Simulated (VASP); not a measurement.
# TbBRh3 (Pm-3m) in VASP: single point with PBEsol+U

Aim: the single point of TbBRh3 with PBEsol+U.

Everything below comes from runs of VASP 6.6.1. Logs are shortened: lines on timing, memory, paths and dates and some standing lists are left out, and cuts for length are marked.

## Step 1: The cell of the first run

Symmetry: Pm-3m, No. 221, cubic system. The conventional cell has a = 4.175 Å, b = 4.175 Å, c = 4.175 Å, α = 90.00°, β = 90.00°, γ = 90.00°. Tb (site symmetry m-3m) has 12 Rh at 2.95 Å and 8 B at 3.62 Å within 3.9 Å. B (site symmetry m-3m) has 6 Rh at 2.09 Å within 2.8 Å. Within 2.8 Å of Rh (site symmetry 4/mmm) lie 2 B at 2.09 Å.

## Step 2: Single point, PBEsol+U, collinear spin, ferromagnetic start

INCAR

```
SYSTEM = TbBRh3
PREC = Accurate
ENCUT = 520
EDIFF = 1E-6
ISMEAR = 0
SIGMA = 0.1
LREAL = .False.
LASPH = .True.
NELM = 150
ALGO = Normal
ISIF = 2
LWAVE = .False.
LCHARG = .False.
ISPIN = 2
MAGMOM = 6 0 0 0 0
LORBIT = 11
LMAXMIX = 6
LDAU = .True.
LDAUTYPE = 2
LDAUL = 3 -1 -1
LDAUU = 6 0 0
LDAUJ = 0 0 0
LDAUPRINT = 1
GGA = PS
NBANDS = 46
```

KPOINTS

```
Automatic mesh
0
Gamma
  4 4 4
  0 0 0
```

POSCAR

```
TbBRh3
1.0
    4.1750000000      0.0000000000      0.0000000000
    0.0000000000      4.1750000000      0.0000000000
    0.0000000000      0.0000000000      4.1750000000
Tb B Rh
1 1 3
Direct
    0.0000000000      0.0000000000      0.0000000000
    0.5000000000      0.5000000000      0.5000000000
    0.0000000000      0.5000000000      0.5000000000
    0.5000000000      0.0000000000      0.5000000000
    0.5000000000      0.5000000000      0.0000000000
```

Potentials or basis: VASP PAW PBE potentials, release 64 (Tb, B, Rh_pv).

Started as:

```bash
$ cat potpaw_PBE.64/Tb/POTCAR potpaw_PBE.64/B/POTCAR potpaw_PBE.64/Rh_pv/POTCAR > POTCAR
$ mpirun -np 1 vasp_std > vasp.out
```

OUTCAR:

```text
SYSTEM = TbBRh3
   PREC = Accurate
   ENCUT = 520
   EDIFF = 1E-6
   ISMEAR = 0
   LREAL = .False.
   LASPH = .True.
   NELM = 150
   ISIF = 2
   ISPIN = 2
   LORBIT = 11
   GGA = PS

 ion  position               nearest neighbor table
   1  0.000  0.000  0.000-   3 2.95   4 2.95   5 2.95   3 2.95   4 2.95   3 2.95   5 2.95   3 2.95
                             4 2.95   5 2.95   4 2.95   5 2.95
   2  0.500  0.500  0.500-   3 2.09   4 2.09   5 2.09   5 2.09   4 2.09   3 2.09
   3  0.000  0.500  0.500-   2 2.09   2 2.09   4 2.95   5 2.95   1 2.95   5 2.95   1 2.95   4 2.95
                             1 2.95   1 2.95   4 2.95   5 2.95   5 2.95   4 2.95
   4  0.500  0.000  0.500-   2 2.09   2 2.09   3 2.95   5 2.95   1 2.95   5 2.95   1 2.95   3 2.95
                             5 2.95   5 2.95   1 2.95   3 2.95   1 2.95   3 2.95
   5  0.500  0.500  0.000-   2 2.09   2 2.09   3 2.95   4 2.95   1 2.95   3 2.95   4 2.95   1 2.95
                             4 2.95   4 2.95   1 2.95   3 2.95   3 2.95   1 2.95

  LATTYP: Found a simple cubic cell.
 ALAT       =     4.1750000000

  Lattice vectors:

 A1 = (   4.1750000000,   0.0000000000,   0.0000000000)
 A2 = (   0.0000000000,   4.1750000000,   0.0000000000)
 A3 = (   0.0000000000,   0.0000000000,   4.1750000000)

Analysis of symmetry for initial positions (statically):
=====================================================================
 Subroutine PRICEL returns:
 Original cell was already a primitive cell.

 Routine SETGRP: Setting up the symmetry group for a
 simple cubic supercell.

 Subroutine GETGRP returns: Found 48 space group operations
 (whereof 48 operations were pure point group operations)
 out of a pool of 48 trial point group operations.

The static configuration has the point symmetry O_h .

Analysis of symmetry for dynamics (positions and initial velocities):
=====================================================================
 Subroutine PRICEL returns:
 Original cell was already a primitive cell.

 Routine SETGRP: Setting up the symmetry group for a
 simple cubic supercell.

 Subroutine GETGRP returns: Found 48 space group operations
 (whereof 48 operations were pure point group operations)
 out of a pool of 48 trial point group operations.

The dynamic configuration has the point symmetry O_h .

Analysis of structural, dynamic, and magnetic symmetry:
=====================================================================
 Subroutine PRICEL returns:
[... 183 lines left out ...]

 number of electron      67.0000017 magnetization       6.4136998

 Free energy of the ion-electron system (eV)
  ---------------------------------------------------
  ext. energy  EPLUGINS =         0.00000000
  ---------------------------------------------------
  free energy    TOTEN  =       -42.81831172 eV

  energy without entropy =      -42.75169353  energy(sigma->0) =      -42.78500263

 E-fermi :   8.4283     XC(G=0): -13.1148

 val. band max:        8.3937647107   @ k =   0.5000   0.5000   0.5000
 cond. band min:       8.4583142160   @ k =   0.5000   0.5000   0.2500
 fundamental gap:      0.0645495052
 Fermi energy:         8.4283245171

 spin component 1

 k-point     1 :       0.0000    0.0000    0.0000
  band No.  band energies     occupation
      1     -38.6309      1.00000
      2     -38.0834      1.00000
      3     -38.0834      1.00000
      4     -38.0834      1.00000
      5     -37.5813      1.00000
      6     -37.5813      1.00000
[... 469 lines left out ...]
     44      13.5387      0.00000
     45      15.8920      0.00000
 Fermi energy:         8.4283245171

 spin component 2

 k-point     1 :       0.0000    0.0000    0.0000
  band No.  band energies     occupation
      1     -38.0923      1.00000
      2     -38.0923      1.00000
      3     -38.0923      1.00000
      4     -37.5854      1.00000
      5     -37.5854      1.00000
      6     -37.5854      1.00000
[... 469 lines left out ...]
     44      14.3127      0.00000
     45      16.4305      0.00000
 [bands above 45 left out]

------------------------ aborting loop because EDIFF is reached ----------------------------------------

  FORCE on cell =-STRESS in cart. coord.  units (eV):
  Direction    XX          YY          ZZ          XY          YZ          ZX
  --------------------------------------------------------------------------------------
  -------------------------------------------------------------------------------------
  Total       -2.0588360     -2.0588360     -2.0588360     -0.0000000     -0.0000000      0.0000000
  in kB      -45.3276170    -45.3276170    -45.3276170     -0.0000000     -0.0000000      0.0000000
  external PRESSURE =     -45.3276170 kB  Pullay stress =       0.0000000 kB

 VOLUME and BASIS-vectors are now :
 -----------------------------------------------------------------------------
  energy-cutoff  :      520.00
  volume of cell :       72.77
      direct lattice vectors                 reciprocal lattice vectors
     4.175000000  0.000000000  0.000000000     0.239520958  0.000000000  0.000000000
     0.000000000  4.175000000  0.000000000     0.000000000  0.239520958  0.000000000
     0.000000000  0.000000000  4.175000000     0.000000000  0.000000000  0.239520958

 POSITION                                       TOTAL-FORCE (eV/Angst)
 -----------------------------------------------------------------------------------
      0.00000      0.00000      0.00000         0.000000      0.000000      0.000000
      2.08750      2.08750      2.08750         0.000000      0.000000      0.000000
      0.00000      2.08750      2.08750         0.000000      0.000000      0.000000
      2.08750      0.00000      2.08750         0.000000      0.000000      0.000000
      2.08750      2.08750      0.00000         0.000000      0.000000      0.000000
 -----------------------------------------------------------------------------------
    total drift:                                0.000000     -0.000000     -0.000000

  FREE ENERGIE OF THE ION-ELECTRON SYSTEM (eV)
  ---------------------------------------------------
  free  energy   TOTEN  =       -42.8183117211 eV

  energy  without entropy=      -42.7516935341  energy(sigma->0) =      -42.78500263

 total charge

# of ion       s       p       d       f       tot
--------------------------------------------------
    1        2.078   5.638   0.667   7.745  16.128
    2        0.747   1.146   0.000   0.000   1.893
    3        0.378   6.282   7.262   0.000  13.922
    4        0.378   6.282   7.262   0.000  13.922
    5        0.378   6.282   7.262   0.000  13.922
--------------------------------------------------
tot          3.961  25.628  22.452   7.745  59.786

 magnetization (x)

# of ion       s       p       d       f       tot
--------------------------------------------------
    1        0.005  -0.048   0.071   6.175   6.203
    2       -0.000   0.002   0.000   0.000   0.002
    3       -0.001   0.007  -0.008   0.000  -0.002
    4       -0.001   0.007  -0.008   0.000  -0.002
    5       -0.001   0.007  -0.008   0.000  -0.002
--------------------------------------------------
tot          0.003  -0.025   0.047   6.175   6.199
```

stdout:

```text
POSCAR found type information on POSCAR TbB Rh
 POSCAR found :  3 types and       5 ions
 scaLAPACK will be used
 -----------------------------------------------------------------------------
|                                                                             |
|                                                                             |
|     You enforced a specific xc type in the INCAR file but a different       |
|     I HOPE YOU KNOW WHAT YOU ARE DOING!                                     |
|                                                                             |
 -----------------------------------------------------------------------------

 LDA part: xc-table for (Slater+PW92), standard interpolation
 POSCAR, INCAR and KPOINTS ok, starting setup
 FFT: planning ... GRIDC
 FFT: planning ... GRID_SOFT
 FFT: planning ... GRID
 WAVECAR not read
 entering main loop
```

Wall time 2.2 min (1 thread of Intel Xeon 6975P-C (Granite Rapids), shared host); peak memory 0.24 GiB.

What came out:

```yaml
Free_energy: -42.8183 eV
Pressure: -4.5 GPa
Net_moment: 6.41 μB per cell
Site_moments: Tb +6.20; B +0.00; Rh -0.00 μB
Valence_electrons_inside_the_program's_atomic_spheres: Tb 16.13; B 1.89; Rh 13.92
```

Levels at points of the mesh, in eV from the Fermi level:
Spin up:
| k point | band 32 | band 33 | band 34 | band 35 | band 36 | band 37 | band 38 | band 39 | band 40 | band 41 |
| --- | --- | --- | --- | --- | --- | --- | --- | --- | --- | --- |
| (0.00, 0.00, 0.00) | -1.44 | -0.88 | -0.88 | -0.88 | 0.13 | 0.13 | 0.13 | 0.13 | 3.32 | 3.32 |
| (0.50, 0.00, 0.00) | -1.64 | -1.52 | -1.31 | -1.31 | -0.89 | 0.13 | 1.45 | 1.45 | 2.76 | 3.28 |
| (0.50, 0.50, 0.00) | -2.41 | -2.41 | -1.56 | -1.31 | -1.10 | -1.01 | 1.40 | 1.40 | 2.50 | 2.50 |
| (0.50, 0.50, 0.50) | -1.52 | -1.52 | -0.03 | -0.03 | -0.03 | 1.37 | 1.37 | 1.37 | 1.87 | 1.87 |
Spin down:
| k point | band 28 | band 29 | band 30 | band 31 | band 32 | band 33 |
| --- | --- | --- | --- | --- | --- | --- |
| (0.00, 0.00, 0.00) | -0.95 | 0.12 | 0.12 | 0.12 | 0.13 | 0.13 |
| (0.50, 0.00, 0.00) | -1.36 | -0.90 | 0.06 | 0.06 | 0.12 | 0.15 |
| (0.50, 0.50, 0.00) | -1.31 | -1.18 | -0.83 | 0.05 | 0.07 | 0.07 |
| (0.50, 0.50, 0.50) | -0.07 | -0.07 | -0.04 | -0.04 | -0.04 | 1.34 |

Eigenvalues of the final occupation matrices:
| site | spin | trace | eigenvalues |
| --- | --- | --- | --- |
| site 1 f | 1 | 6.96 | 0.99 0.99 0.99 0.99 0.99 0.99 0.99 |
| site 1 f | 2 | 0.79 | 0.01 0.02 0.02 0.02 0.24 0.24 0.24 |

Caveat: the k points lie up to 0.38 Å⁻¹ apart; the magnetic or orbital state may not be the lowest; the PAW data sets were made with another functional, which shifts forces and pressure a little; spin-orbit coupling is left out, which moves the levels of the heavy elements.
